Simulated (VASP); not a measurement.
# FeI2 (P-3m1) in VASP: further runs

The runs below take FeI2 through single point, with PBEsol.

Everything below comes from runs of VASP 6.6.1. Logs are shortened: lines on timing, memory, paths and dates and some standing lists are left out, and cuts for length are marked.

### 1 The cell of the first run

The structure is trigonal, space group P-3m1 (No. 164). The conventional cell has a = 4.040 Å, b = 4.040 Å, c = 6.750 Å, α = 90.00°, β = 90.00°, γ = 120.00°. Fe (site symmetry -3m) has 6 I at 2.88 Å within 3.8 Å. Within 3.8 Å of I (site symmetry 3m) lie 3 Fe at 2.88 Å.

### 2 Single point, PBEsol, collinear spin, ferromagnetic start

File INCAR:

```
  PREC = Accurate
  ENCUT = 520
  EDIFF = 1E-6
  ISMEAR = -1
  SIGMA = 0.05
  LREAL = False
  LASPH = True
  NELM = 150
  ALGO = Normal
  ISIF = 2
  LWAVE = False
  LCHARG = True
  ISPIN = 2
  MAGMOM = 3 0 0
  LORBIT = 11
  LMAXMIX = 4
  GGA = PS
  LELF = True
  LVHAR = True
  NBANDS = 22
```

File KPOINTS:

```
Automatic mesh
0
Gamma
  8 8 5
```

File POSCAR:

```
FeI2
1.0
    4.0400000000      0.0000000000      0.0000000000
   -2.0200000000      3.4987426313      0.0000000000
    0.0000000000      0.0000000000      6.7500000000
Fe I
1 2
Direct
    0.0000000000      0.0000000000      0.0000000000
    0.3333333333      0.6666666667      0.2500000000
    0.6666666667      0.3333333333      0.7500000000
```

Potentials or basis: VASP PAW PBE potentials, release 64 (Fe, I).

The run is started by

```
$ cat potpaw_PBE.64/Fe/POTCAR potpaw_PBE.64/I/POTCAR > POTCAR
$ mpirun -np 1 vasp_std > vasp.out
```

OUTCAR:

```text
PREC = Accurate
   ENCUT = 520
   EDIFF = 1E-6
   ISMEAR = -1
   LREAL = False
   LASPH = True
   NELM = 150
   ISIF = 2
   ISPIN = 2
   LORBIT = 11
   GGA = PS

 ion  position               nearest neighbor table
   1  0.000  0.000  0.000-   2 2.88   3 2.88   3 2.88   2 2.88   3 2.88   2 2.88
   2  0.333  0.667  0.250-   1 2.88   1 2.88   1 2.88
   3  0.667  0.333  0.750-   1 2.88   1 2.88   1 2.88

  LATTYP: Found a hexagonal cell.
 ALAT       =     4.0400000000
 C/A-ratio  =     1.6707920792

  Lattice vectors:

 A1 = (   4.0400000000,   0.0000000000,   0.0000000000)
 A2 = (  -2.0200000000,   3.4987426313,   0.0000000000)
 A3 = (   0.0000000000,   0.0000000000,   6.7500000000)

Analysis of symmetry for initial positions (statically):
=====================================================================
 Subroutine PRICEL returns:
 Original cell was already a primitive cell.

 Routine SETGRP: Setting up the symmetry group for a
 hexagonal supercell.

 Subroutine GETGRP returns: Found 12 space group operations
 (whereof 12 operations were pure point group operations)
 out of a pool of 24 trial point group operations.

The static configuration has the point symmetry D_3d.

Analysis of symmetry for dynamics (positions and initial velocities):
=====================================================================
 Subroutine PRICEL returns:
 Original cell was already a primitive cell.

 Routine SETGRP: Setting up the symmetry group for a
 hexagonal supercell.

 Subroutine GETGRP returns: Found 12 space group operations
 (whereof 12 operations were pure point group operations)
 out of a pool of 24 trial point group operations.

The dynamic configuration has the point symmetry D_3d.

Analysis of structural, dynamic, and magnetic symmetry:
=====================================================================
 Subroutine PRICEL returns:
 Original cell was already a primitive cell.

 Routine SETGRP: Setting up the symmetry group for a
 hexagonal supercell.

 Subroutine GETGRP returns: Found 12 space group operations
 (whereof 12 operations were pure point group operations)
 out of a pool of 24 trial point group operations.

The overall configuration has the point symmetry D_3d.

 Subroutine INISYM returns: Found 12 space group operations
 (whereof 12 operations are pure point group operations),
 and found     1 'primitive' translations

----------------------------------------------------------------------------------------

                                     Primitive cell

  volume of cell :      95.4107

  direct lattice vectors                    reciprocal lattice vectors
     4.040000000  0.000000000  0.000000000     0.247524752  0.142908482  0.000000000
    -2.020000000  3.498742631  0.000000000     0.000000000  0.285816965  0.000000000
     0.000000000  0.000000000  6.750000000     0.000000000  0.000000000  0.148148148

  length of vectors
     4.040000000  4.040000000  6.750000000     0.285816965  0.285816965  0.148148148

  position of ions in fractional coordinates (direct lattice)
     0.000000000  0.000000000  0.000000000
     0.333333333  0.666666667  0.250000000
     0.666666667  0.333333333  0.750000000

  ion indices of the primitive-cell ions
   primitive index   ion index
                 1           1
                 2           2
                 3           3

----------------------------------------------------------------------------------------

 KPOINTS: Automatic mesh

Automatic generation of k-mesh.
 Grid dimensions read from file:
 generate k-points for:    8    8    5

 Generating k-lattice:

  Cartesian coordinates                     Fractional coordinates (reciprocal lattice)
     0.030940594  0.017863560  0.000000000     0.125000000 -0.000000000  0.000000000
     0.000000000  0.035727121  0.000000000     0.000000000  0.125000000  0.000000000
     0.000000000  0.000000000  0.029629630     0.000000000  0.000000000  0.200000000

  Length of vectors
     0.035727121  0.035727121  0.029629630

  Shift w.r.t. Gamma in fractional coordinates (k-lattice)
     0.000000000  0.000000000  0.000000000

 Subroutine IBZKPT returns following result:
 ===========================================

 Found     40 irreducible k-points:

 Following reciprocal coordinates:
            Coordinates               Weight
  0.000000  0.000000  0.000000      1.000000
  0.125000  0.000000  0.000000      6.000000
  0.250000  0.000000  0.000000      6.000000
  0.375000  0.000000  0.000000      6.000000
  0.500000  0.000000  0.000000      3.000000
  0.125000  0.125000  0.000000      6.000000
[... 16 lines left out ...]
 -0.125000  0.500000  0.200000     12.000000
  0.250000  0.250000  0.200000     12.000000
 [... further k-points ...]
   k-points           NKPTS =     40   k-points in BZ     NKDIM =     40   number of bands    NBANDS=     22
   number of dos      NEDOS =    301   number of ions     NIONS =      3
   total plane-waves  NPLWV =  45000
   dimension x,y,z NGX =    30 NGY =   30 NGZ =   50
   dimension x,y,z NGXF=    60 NGYF=   60 NGZF=  100
   ions per type =               1   2
   NGX,Y,Z   is equivalent  to a cutoff of  12.34, 12.34, 12.31 a.u.
   NGXF,Y,Z  is equivalent  to a cutoff of  24.69, 24.69, 24.63 a.u.
 SYSTEM =  unknown system
   PREC   = accura    normal or accurate (medium, high low for compatibility)
   ISTART =      0    job   : 0-new  1-cont  2-samecut
   ICHARG =      2    charge: 1-file 2-atom 10-const
   ISPIN  =      2    spin polarized calculation?
   LNONCOLLINEAR =      F non collinear calculations
   LSORBIT =      F    spin-orbit coupling
   LASPH  =      T    aspherical Exc in radial PAW
   ENCUT  =  520.0 eV  38.22 Ry    6.18 a.u.   7.51  7.51 12.55*2*pi/ulx,y,z
   NELM   =    150;   NELMIN=  2; NELMDL= -5     # of ELM steps
   EDIFF  = 0.1E-05   stopping-criterion for ELM
   LREAL  =      F    real-space projection
[... 7 lines left out ...]
   TEBEG  =    0.0;   TEEND  =   0.0 temperature during run
   PSTRESS=    0.0 pullay stress
   NELECT =      22.0000    total number of electrons
   NUPDOWN=      -1.0000    fix difference up-down
   EMIN   =  10.00;   EMAX   =-10.00  energy-range for DOS
   EFERMI =   0.00;   METHOD = LEGACY
   ISMEAR =    -1;   SIGMA  =   0.05  broadening in eV -4-tet -1-fermi 0-gaus
   EFERMI_NEDOS =   21; number of points for ismear=-14 and -15
   IALGO  =     38    algorithm
   IMIX   =      4    mixing-type and parameters
     AMIX     =   0.40;   BMIX     =  1.00
     AMIX_MAG =   1.60;   BMIX_MAG =  1.00
  volume/ion in A,a.u.               =      31.80       214.62
  Fermi-wavevector in a.u.,A,eV,Ry     =   1.003884  1.897065 13.711710  1.007782
  Thomas-Fermi vector in A             =   2.136464
   LORBIT       =     11    0 simple, 1 ext, 2 COOP (PROOUT), +10 PAW based schemes
   GGA     = PS    functional components
   LHFCALC =     F    Hartree Fock is set to
   AEXX    =    0.0000 exact exchange contribution
   IVDW    =     0    specifies the selected vdW correction
   LEPSILON=     F    determine dielectric tensor
   LRPA    =     F    only Hartree local field effects (RPA)
 spin polarized calculation
  energy-cutoff  :      520.00
  volume of cell :       95.41
 maximum number of plane-waves:      2590
   NGX = 15   NGY = 15   NGZ = 25

 number of electron      22.0000002 magnetization       3.9999456

 Free energy of the ion-electron system (eV)
  ---------------------------------------------------
  ext. energy  EPLUGINS =         0.00000000
  ---------------------------------------------------
  free energy    TOTEN  =       -12.45159741 eV

  energy without entropy =      -12.42402145  energy(sigma->0) =      -12.43780943

 E-fermi :   3.9241     XC(G=0):  -9.0248

 val. band max:        3.8711617443   @ k =   0.0000   0.1250   0.2000
 cond. band min:       3.9379590449   @ k =   0.1250   0.1250   0.4000
 fundamental gap:      0.0667973006
 Fermi energy:         3.9240893041

 spin component 1

 k-point     1 :       0.0000    0.0000    0.0000
  band No.  band energies     occupation
      1      -9.6666      1.00000
      2      -8.8661      1.00000
      3      -1.4393      1.00000
      4      -0.0373      1.00000
      5      -0.0373      1.00000
      6       0.8139      1.00000
[... 14 lines left out ...]
     21      12.8331      0.00000
     22      13.3557      0.00000

 k-point     2 :       0.1250    0.0000    0.0000
  band No.  band energies     occupation
      1      -9.5710      1.00000
      2      -8.8205      1.00000
      3      -1.2938      1.00000
      4      -0.1001      1.00000
      5      -0.0157      1.00000
      6       0.7295      1.00000
[... 542 lines left out ...]
 k-point    24 :       0.2500    0.2500    0.2000
  band No.  band energies     occupation
      1      -8.8315      1.00000
      2      -8.6241      1.00000
      3      -0.9185      1.00000
      4      -0.4482      1.00000
      5      -0.0955      1.00000
      6       0.1041      1.00000
[... 14 lines left out ...]
     21      13.1653      0.00000
     22      13.9227      0.00000

 [... further k-points ...]

 spin component 2

 k-point     1 :       0.0000    0.0000    0.0000
  band No.  band energies     occupation
      1      -9.4922      1.00000
      2      -8.7047      1.00000
      3      -1.0688      1.00000
      4       1.7486      1.00000
      5       1.7486      1.00000
      6       2.8779      1.00000
[... 14 lines left out ...]
     21      13.3378      0.00000
     22      13.7613      0.00000

 k-point     2 :       0.1250    0.0000    0.0000
  band No.  band energies     occupation
      1      -9.3976      1.00000
      2      -8.6572      1.00000
      3      -0.9256      1.00000
      4       1.3943      1.00000
      5       1.7159      1.00000
      6       2.0990      1.00000
[... 542 lines left out ...]
 k-point    24 :       0.2500    0.2500    0.2000
  band No.  band energies     occupation
      1      -8.6633      1.00000
      2      -8.4506      1.00000
      3      -0.5491      1.00000
      4      -0.0747      1.00000
      5       0.6397      1.00000
      6       0.9705      1.00000
[... 14 lines left out ...]
     21      13.4778      0.00000
     22      14.1380      0.00000

 [... further k-points ...]
[... 5 lines left out ...]
  --------------------------------------------------------------------------------------
  -------------------------------------------------------------------------------------
  Total       -2.1738861     -2.1738861     -2.2435010      0.0000000      0.0000000      0.0000000
  in kB      -36.5048225    -36.5048225    -37.6738241      0.0000000      0.0000000      0.0000000
  external PRESSURE =     -36.8944897 kB  Pullay stress =       0.0000000 kB

 VOLUME and BASIS-vectors are now :
 -----------------------------------------------------------------------------
  energy-cutoff  :      520.00
  volume of cell :       95.41
      direct lattice vectors                 reciprocal lattice vectors
     4.040000000  0.000000000  0.000000000     0.247524752  0.142908482  0.000000000
    -2.020000000  3.498742631  0.000000000     0.000000000  0.285816965  0.000000000
     0.000000000  0.000000000  6.750000000     0.000000000  0.000000000  0.148148148

 POSITION                                       TOTAL-FORCE (eV/Angst)
 -----------------------------------------------------------------------------------
      0.00000      0.00000      0.00000         0.000000      0.000000      0.000000
     -0.00000      2.33250      1.68750         0.000000      0.000000     -0.752425
      2.02000      1.16625      5.06250        -0.000000      0.000000      0.752425
 -----------------------------------------------------------------------------------
    total drift:                                0.000000      0.000000     -0.000000

  FREE ENERGIE OF THE ION-ELECTRON SYSTEM (eV)
  ---------------------------------------------------
  free  energy   TOTEN  =       -12.4515974063 eV

  energy  without entropy=      -12.4240214478  energy(sigma->0) =      -12.43780943

 total charge

# of ion       s       p       d       tot
------------------------------------------
    1        0.281   0.250   6.038   6.569
    2        1.512   2.732   0.023   4.267
    3        1.512   2.732   0.023   4.267
--------------------------------------------------
tot          3.305   5.713   6.085  15.103

 magnetization (x)

# of ion       s       p       d       tot
------------------------------------------
    1        0.025   0.019   3.373   3.417
    2        0.010   0.151   0.001   0.161
    3        0.010   0.151   0.001   0.161
--------------------------------------------------
tot          0.045   0.320   3.375   3.739
```

It took 6.2 min on 1 thread of Intel Xeon Platinum 8375C at 2.90GHz (Ice Lake), shared host; peak memory 0.31 GiB.

What came out:

- Free energy: -12.4516 eV
- Pressure: -3.7 GPa
- Largest force: 0.752 eV/Å
- Band gap on the k mesh: zero (filled and empty bands overlap)
- Net moment: 4.00 μB per cell
- Site moments: Fe +3.42; I +0.16 μB
- Valence electrons inside the program's atomic spheres: Fe 6.57; I 4.27

Forces on the atoms (eV/Å):
```
Fe   0.000  0.000  0.000
I    0.000  0.000 -0.752
I    0.000  0.000  0.752
```

Stress tensor (GPa, compression positive):
```
-3.65  0.00  0.00
 0.00 -3.65  0.00
 0.00  0.00 -3.77
```

Caveat: the cell stands under tension; the PAW data sets were made with another functional, which shifts forces and pressure a little; spin-orbit coupling is left out, which moves the levels of the heavy elements; this functional lacks dispersion, which binds layers or chains, so the pressure and a relaxed spacing across them are unreliable; semilocal functionals often make such compounds metallic where correlation or magnetic order opens a gap, which also shifts bond lengths.

### 3 Single point, PBEsol, collinear spin, ferromagnetic start (33.08 Å³/atom)

This run uses another cell than the first one, of 33.08 Å³/atom.

File INCAR:

```
ALGO = Normal
EDIFF = 1E-6
ENCUT = 520
GGA = PS
ISIF = 2
ISMEAR = -1
ISPIN = 2
LASPH = True
LCHARG = False
LMAXMIX = 4
LORBIT = 11
LREAL = False
LWAVE = False
MAGMOM = 3 0 0
NBANDS = 22
NELM = 150
PREC = Accurate
SIGMA = 0.05
```

File KPOINTS:

```
k-points
0
Gamma
  8 8 5
```

File POSCAR:

```
FeI2
1.0
    4.0931639914      0.0000000000      0.0000000000
   -2.0465819957      3.5447839984      0.0000000000
    0.0000000000      0.0000000000      6.8388259758
Fe I
1 2
Direct
    0.0000000000      0.0000000000      0.0000000000
    0.3333333333      0.6666666667      0.2500000000
    0.6666666667      0.3333333333      0.7500000000
```

Potentials or basis: VASP PAW PBE potentials, release 64 (Fe, I).

The run is started by

```
$ cat potpaw_PBE.64/Fe/POTCAR potpaw_PBE.64/I/POTCAR > POTCAR
$ mpirun -np 1 vasp_std > vasp.out
```

Wall time 5.4 min (1 thread of Intel Xeon Platinum 8375C at 2.90GHz (Ice Lake), shared host); peak memory 0.33 GiB.

Results (log left out):

```yaml
Free_energy: -12.3527 eV
Pressure: -4.6 GPa
Largest_force: 0.895 eV/Å
Band_gap_on_the_k_mesh: zero (filled and empty bands overlap)
Net_moment: 4.00 μB per cell
Site_moments: Fe +3.44; I +0.15 μB
Valence_electrons_inside_the_program's_atomic_spheres: Fe 6.53; I 4.26
```

Forces on the atoms (eV/Å):
```
Fe   0.000  0.000  0.000
I    0.000  0.000 -0.895
I    0.000  0.000  0.895
```

Stress tensor (GPa, compression positive):
```
-4.54  0.00  0.00
 0.00 -4.54  0.00
 0.00  0.00 -4.70
```

Levels at points of the mesh, in eV from the Fermi level:
Spin up:
| k point | band 9 | band 10 | band 11 | band 12 | band 13 | band 14 | band 15 | band 16 | band 17 | band 18 |
| --- | --- | --- | --- | --- | --- | --- | --- | --- | --- | --- |
| (0.00, 0.00, 0.00) | -1.23 | -1.14 | -1.14 | -0.64 | -0.64 | 2.32 | 3.79 | 5.89 | 5.89 | 7.35 |
| (0.50, 0.00, 0.00) | -2.94 | -2.78 | -2.47 | -1.26 | -0.66 | 2.49 | 4.19 | 4.86 | 5.85 | 6.73 |
Spin down:
```tsv
k point	band 7	band 8	band 9	band 10	band 11	band 12
(0.00, 0.00, 0.00)	-0.97	-0.97	-0.22	-0.22	0.13	1.16
(0.50, 0.00, 0.00)	-2.28	-2.15	-0.31	0.16	0.35	1.04
```

Caveat: the cell stands under tension; the PAW data sets were made with another functional, which shifts forces and pressure a little; spin-orbit coupling is left out, which moves the levels of the heavy elements; this functional lacks dispersion, which binds layers or chains, so the pressure and a relaxed spacing across them are unreliable; semilocal functionals often make such compounds metallic where correlation or magnetic order opens a gap, which also shifts bond lengths.

The gap in the log of VASP goes by the Fermi energy; the results here count the filled bands.